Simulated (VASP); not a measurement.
# MoPt (P-6m2) in VASP: single point with PBEsol

Aim: the single point of MoPt with PBEsol.

All numbers are computed with VASP 6.6.1; they aren't measurements. Logs are shortened: lines on timing, memory, paths and dates and some standing lists are left out, and cuts for length are marked.

### 1 The cell of the first run

It takes space group P-6m2 (No. 187, hexagonal). The conventional cell has a = 2.821 Å, b = 2.821 Å, c = 4.527 Å, α = 90.00°, β = 90.00°, γ = 120.00°. Mo (site symmetry -6m2) has 6 Pt at 2.79 Å and 6 Mo at 2.82 Å within 3.7 Å. Within 3.7 Å of Pt (site symmetry -6m2) lie 6 Mo at 2.79 Å and 6 Pt at 2.82 Å.

### 2 Single point, PBEsol

File INCAR:

```
PREC = Accurate ; ENCUT = 500
EDIFF = 1E-6 ; ISMEAR = 0
SIGMA = 0.1 ; LREAL = F
LASPH = T ; NELM = 120
ALGO = Normal ; ISIF = 2
LWAVE = F ; LCHARG = T
GGA = PS ; LELF = T
LVHAR = T ; NBANDS = 19
GGA_COMPAT = F
```

File KPOINTS:

```
regular mesh
0
Gamma
  9 9 4
```

File POSCAR:

```
MoPt
1.0
    2.8214747274      0.0000000000      0.0000000000
   -1.4107373637      2.4434687900      0.0000000000
    0.0000000000      0.0000000000      4.5270880000
Mo Pt
1 1
Direct
    0.6666666700      0.3333333300      0.0000000000
    0.3333333300      0.6666666700      0.5000000000
```

Potentials or basis: VASP PAW PBE potentials, release 64 (Mo_sv, Pt).

Launch:

```
cat potpaw_PBE.64/Mo_sv/POTCAR potpaw_PBE.64/Pt/POTCAR > POTCAR
mpirun -np 1 vasp_std > vasp.out
```

OUTCAR:

```text
PREC = Accurate
   ENCUT = 500
   EDIFF = 1E-6
   ISMEAR = 0
   LREAL = F
   LASPH = T
   NELM = 120
   ISIF = 2
   GGA = PS

 ion  position               nearest neighbor table
   1  0.667  0.333  0.000-   2 2.79   2 2.79   2 2.79   2 2.79   2 2.79   2 2.79
   2  0.333  0.667  0.500-   1 2.79   1 2.79   1 2.79   1 2.79   1 2.79   1 2.79

  LATTYP: Found a hexagonal cell.
 ALAT       =     2.8214747274
 C/A-ratio  =     1.6045112707

  Lattice vectors:

 A1 = (   2.8214747274,   0.0000000000,   0.0000000000)
 A2 = (  -1.4107373637,   2.4434687900,   0.0000000000)
 A3 = (   0.0000000000,   0.0000000000,   4.5270880000)

Analysis of symmetry for initial positions (statically):
=====================================================================
 Subroutine PRICEL returns:
 Original cell was already a primitive cell.

 Routine SETGRP: Setting up the symmetry group for a
 hexagonal supercell.

 Subroutine GETGRP returns: Found 12 space group operations
 (whereof 12 operations were pure point group operations)
 out of a pool of 24 trial point group operations.

The static configuration has the point symmetry D_3h.

Analysis of symmetry for dynamics (positions and initial velocities):
=====================================================================
 Subroutine PRICEL returns:
 Original cell was already a primitive cell.

 Routine SETGRP: Setting up the symmetry group for a
 hexagonal supercell.

 Subroutine GETGRP returns: Found 12 space group operations
 (whereof 12 operations were pure point group operations)
 out of a pool of 24 trial point group operations.

The dynamic configuration has the point symmetry D_3h.

 Subroutine INISYM returns: Found 12 space group operations
 (whereof 12 operations are pure point group operations),
 and found     1 'primitive' translations

----------------------------------------------------------------------------------------

                                     Primitive cell

  volume of cell :      31.2106

  direct lattice vectors                    reciprocal lattice vectors
     2.821474727  0.000000000  0.000000000     0.354424582  0.204627128  0.000000000
    -1.410737364  2.443468790  0.000000000     0.000000000  0.409254255  0.000000000
     0.000000000  0.000000000  4.527088000     0.000000000  0.000000000  0.220892547

  length of vectors
     2.821474727  2.821474727  4.527088000     0.409254255  0.409254255  0.220892547

  position of ions in fractional coordinates (direct lattice)
     0.666666670  0.333333330  0.000000000
     0.333333330  0.666666670  0.500000000

  ion indices of the primitive-cell ions
   primitive index   ion index
                 1           1
                 2           2

----------------------------------------------------------------------------------------

 KPOINTS: regular mesh

Automatic generation of k-mesh.
 Grid dimensions read from file:
 generate k-points for:    9    9    4

 Generating k-lattice:

  Cartesian coordinates                     Fractional coordinates (reciprocal lattice)
     0.039380509  0.022736348  0.000000000     0.111111111  0.000000000  0.000000000
     0.000000000  0.045472695  0.000000000     0.000000000  0.111111111  0.000000000
     0.000000000  0.000000000  0.055223137     0.000000000  0.000000000  0.250000000

  Length of vectors
     0.045472695  0.045472695  0.055223137

  Shift w.r.t. Gamma in fractional coordinates (k-lattice)
     0.000000000  0.000000000  0.000000000

 Subroutine IBZKPT returns following result:
 ===========================================

 Found     36 irreducible k-points:

 Following reciprocal coordinates:
            Coordinates               Weight
  0.000000  0.000000  0.000000      1.000000
  0.111111 -0.000000  0.000000      6.000000
  0.222222  0.000000  0.000000      6.000000
  0.333333  0.000000  0.000000      6.000000
  0.444444  0.000000  0.000000      6.000000
  0.111111  0.111111  0.000000      6.000000
[... 16 lines left out ...]
  0.333333  0.222222  0.250000     24.000000
  0.333333  0.333333  0.250000      4.000000
 [... further k-points ...]
   k-points           NKPTS =     36   k-points in BZ     NKDIM =     36   number of bands    NBANDS=     19
   number of dos      NEDOS =    301   number of ions     NIONS =      2
   total plane-waves  NPLWV =  20736
   dimension x,y,z NGX =    24 NGY =   24 NGZ =   36
   dimension x,y,z NGXF=    48 NGYF=   48 NGZF=   72
   ions per type =               1   1
   NGX,Y,Z   is equivalent  to a cutoff of  14.14, 14.14, 13.22 a.u.
   NGXF,Y,Z  is equivalent  to a cutoff of  28.28, 28.28, 26.44 a.u.
 SYSTEM =  unknown system
   PREC   = accura    normal or accurate (medium, high low for compatibility)
   ISTART =      0    job   : 0-new  1-cont  2-samecut
   ICHARG =      2    charge: 1-file 2-atom 10-const
   ISPIN  =      1    spin polarized calculation?
   LNONCOLLINEAR =      F non collinear calculations
   LSORBIT =      F    spin-orbit coupling
   LASPH  =      T    aspherical Exc in radial PAW
   ENCUT  =  500.0 eV  36.75 Ry    6.06 a.u.   5.14  5.14  8.25*2*pi/ulx,y,z
   NELM   =    120;   NELMIN=  2; NELMDL= -5     # of ELM steps
   EDIFF  = 0.1E-05   stopping-criterion for ELM
   LREAL  =      F    real-space projection
   EDIFFG = 0.1E-04   stopping-criterion for IOM
   NSW    =      0    number of steps for IOM
   IBRION =     -1    ionic relax: 0-MD 1-quasi-New 2-CG
   NFREE  =      0    steps in history (QN), initial steepest desc. (CG)
   ISIF   =      2    stress and relaxation
   ISYM   =      2    0-nonsym 1-usesym 2-fastsym
   POTIM  = 0.5000    time-step for ionic-motion
   TEBEG  =    0.0;   TEEND  =   0.0 temperature during run
   PSTRESS=    0.0 pullay stress
   NELECT =      24.0000    total number of electrons
   NUPDOWN=      -1.0000    fix difference up-down
   EMIN   =  10.00;   EMAX   =-10.00  energy-range for DOS
   EFERMI =   0.00;   METHOD = LEGACY
   ISMEAR =     0;   SIGMA  =   0.10  broadening in eV -4-tet -1-fermi 0-gaus
   EFERMI_NEDOS =   21; number of points for ismear=-14 and -15
   IALGO  =     38    algorithm
   IMIX   =      4    mixing-type and parameters
     AMIX     =   0.40;   BMIX     =  1.00
     AMIX_MAG =   1.60;   BMIX_MAG =  1.00
  volume/ion in A,a.u.               =      15.61       105.31
  Fermi-wavevector in a.u.,A,eV,Ry     =   1.499839  2.834285 30.606533  2.249517
  Thomas-Fermi vector in A             =   2.611417
   LORBIT       =      0    0 simple, 1 ext, 2 COOP (PROOUT), +10 PAW based schemes
   GGA     = PS    functional components
   LHFCALC =     F    Hartree Fock is set to
   AEXX    =    0.0000 exact exchange contribution
   IVDW    =     0    specifies the selected vdW correction
   LEPSILON=     F    determine dielectric tensor
   LRPA    =     F    only Hartree local field effects (RPA)
 non-spin polarized calculation
 Gauss-broadening in eV      SIGMA  =   0.10
  energy-cutoff  :      500.00
  volume of cell :       31.21
 maximum number of plane-waves:       808
 NGX is ok and might be reduce to    24
   NGX = 11   NGY = 11   NGZ = 17

 number of electron      24.0000004 magnetization

 Free energy of the ion-electron system (eV)
  ---------------------------------------------------
  ext. energy  EPLUGINS =         0.00000000
  ---------------------------------------------------
  free energy    TOTEN  =       -19.04694677 eV

  energy without entropy =      -19.03715600  energy(sigma->0) =      -19.04205138

 E-fermi :  11.6371     XC(G=0): -13.4890

 val. band max:       11.5788464832   @ k =   0.4444   0.0000   0.2500
 cond. band min:      11.6407045239   @ k =   0.1111  -0.0000   0.2500
 fundamental gap:      0.0618580407
 Fermi energy:        11.6370939596

 k-point     1 :       0.0000    0.0000    0.0000
  band No.  band energies     occupation
      1     -49.3937      2.00000
      2     -23.6170      2.00000
      3     -22.8714      2.00000
      4     -22.8714      2.00000
      5       2.4201      2.00000
      6       5.3366      2.00000
[... 11 lines left out ...]
     18      25.1566      0.00000
     19      27.2759      0.00000

 k-point     2 :       0.1111   -0.0000    0.0000
  band No.  band energies     occupation
      1     -49.3760      2.00000
      2     -23.6001      2.00000
      3     -22.9962      2.00000
      4     -22.8997      2.00000
      5       2.8503      2.00000
      6       5.6289      2.00000
[... 11 lines left out ...]
     18      25.9271      0.00000
     19      27.7874      0.00000

 k-point     3 :       0.2222    0.0000    0.0000
  band No.  band energies     occupation
      1     -49.3308      2.00000
      2     -23.5571      2.00000
      3     -23.3047      2.00000
      4     -22.9707      2.00000
      5       3.9729      2.00000
      6       6.1288      2.00000
[... 11 lines left out ...]
     18      24.9226      0.00000
     19      27.2678      0.00000

 k-point     4 :       0.3333    0.0000    0.0000
  band No.  band energies     occupation
      1     -49.2789      2.00000
      2     -23.6438      2.00000
      3     -23.5078      2.00000
      4     -23.0504      2.00000
      5       4.9819      2.00000
      6       6.1742      2.00000
[... 11 lines left out ...]
     18      21.1560      0.00000
     19      24.9862      0.00000

 k-point     5 :       0.4444    0.0000    0.0000
  band No.  band energies     occupation
      1     -49.2447      2.00000
      2     -23.8589      2.00000
      3     -23.4753      2.00000
      4     -23.1017      2.00000
      5       5.0580      2.00000
      6       6.0076      2.00000
[... 11 lines left out ...]
     18      21.6517      0.00000
     19      23.1564      0.00000
[... 334 lines left out ...]
      2     -23.8473      2.00000
      3     -23.4649      2.00000
      4     -23.1880      2.00000
      5       5.1917      2.00000
      6       5.8847      2.00000
[... 11 lines left out ...]
     18      22.3078      0.00000
     19      23.0472      0.00000

 k-point    22 :       0.2222    0.2222    0.2500
  band No.  band energies     occupation
      1     -49.2559      2.00000
      2     -23.6571      2.00000
      3     -23.4860      2.00000
      4     -23.2257      2.00000
      5       6.0081      2.00000
      6       6.2227      2.00000
[... 11 lines left out ...]
     18      22.6246      0.00000
     19      24.6235      0.00000

 k-point    23 :       0.3333    0.2222    0.2500
  band No.  band energies     occupation
      1     -49.2298      2.00000
      2     -23.7329      2.00000
      3     -23.4588      2.00000
      4     -23.3596      2.00000
      5       5.8725      2.00000
      6       6.5712      2.00000
[... 11 lines left out ...]
     18      21.1756      0.00000
     19      23.4973      0.00000

 k-point    24 :       0.3333    0.3333    0.2500
  band No.  band energies     occupation
      1     -49.2208      2.00000
      2     -23.5885      2.00000
      3     -23.5805      2.00000
      4     -23.4494      2.00000
      5       6.3581      2.00000
      6       6.6279      2.00000
[... 11 lines left out ...]
     18      22.7042      0.00000
     19      23.2369      0.00000

 [... further k-points ...]
[... 5 lines left out ...]
  --------------------------------------------------------------------------------------
  -------------------------------------------------------------------------------------
  Total       -1.9537565     -1.9537565     -2.2299563      0.0000000      0.0000000      0.0000000
  in kB     -100.2949637   -100.2949636   -114.4735197      0.0000000      0.0000000      0.0000000
  external PRESSURE =    -105.0211490 kB  Pullay stress =       0.0000000 kB

 VOLUME and BASIS-vectors are now :
 -----------------------------------------------------------------------------
  energy-cutoff  :      500.00
  volume of cell :       31.21
      direct lattice vectors                 reciprocal lattice vectors
     2.821474727  0.000000000  0.000000000     0.354424582  0.204627128  0.000000000
    -1.410737364  2.443468790  0.000000000     0.000000000  0.409254255  0.000000000
     0.000000000  0.000000000  4.527088000     0.000000000  0.000000000  0.220892547

 POSITION                                       TOTAL-FORCE (eV/Angst)
 -----------------------------------------------------------------------------------
      1.41074      0.81449      0.00000         0.000000     -0.000000      0.000000
     -0.00000      1.62898      2.26354        -0.000000      0.000000      0.000000
 -----------------------------------------------------------------------------------
    total drift:                               -0.000021      0.000012      0.000000

  FREE ENERGIE OF THE ION-ELECTRON SYSTEM (eV)
  ---------------------------------------------------
  free  energy   TOTEN  =       -19.0469467688 eV

  energy  without entropy=      -19.0371559950  energy(sigma->0) =      -19.04205138
```

Run time: 34 s. Hardware: 1 thread of Intel Xeon 8259CL, shared host; peak memory 0.17 GiB.

Results:

```
Free energy            : -19.0469 eV
Pressure               : -10.5 GPa
Band gap on the k mesh : zero (band 12 reaches 12.39 eV, above the bottom of band 13 at 10.64 eV)
```

Levels at points of the mesh, in eV from the Fermi level:
| k point | band 8 | band 9 | band 10 | band 11 | band 12 | band 13 | band 14 | band 15 | band 16 | band 17 |
| --- | --- | --- | --- | --- | --- | --- | --- | --- | --- | --- |
| (0.00, 0.00, 0.00) | -3.69 | -2.41 | -2.33 | -2.33 | -0.63 | -0.63 | 0.32 | 2.14 | 2.14 | 8.36 |
| (0.00, 0.00, 0.50) | -3.83 | -3.83 | -2.61 | -2.61 | -2.03 | 0.13 | 0.13 | 2.06 | 2.06 | 12.86 |

Caveat: the PAW data sets were made with another functional, which shifts forces and pressure a little; spin-orbit coupling is left out, which moves the levels of the heavy elements.
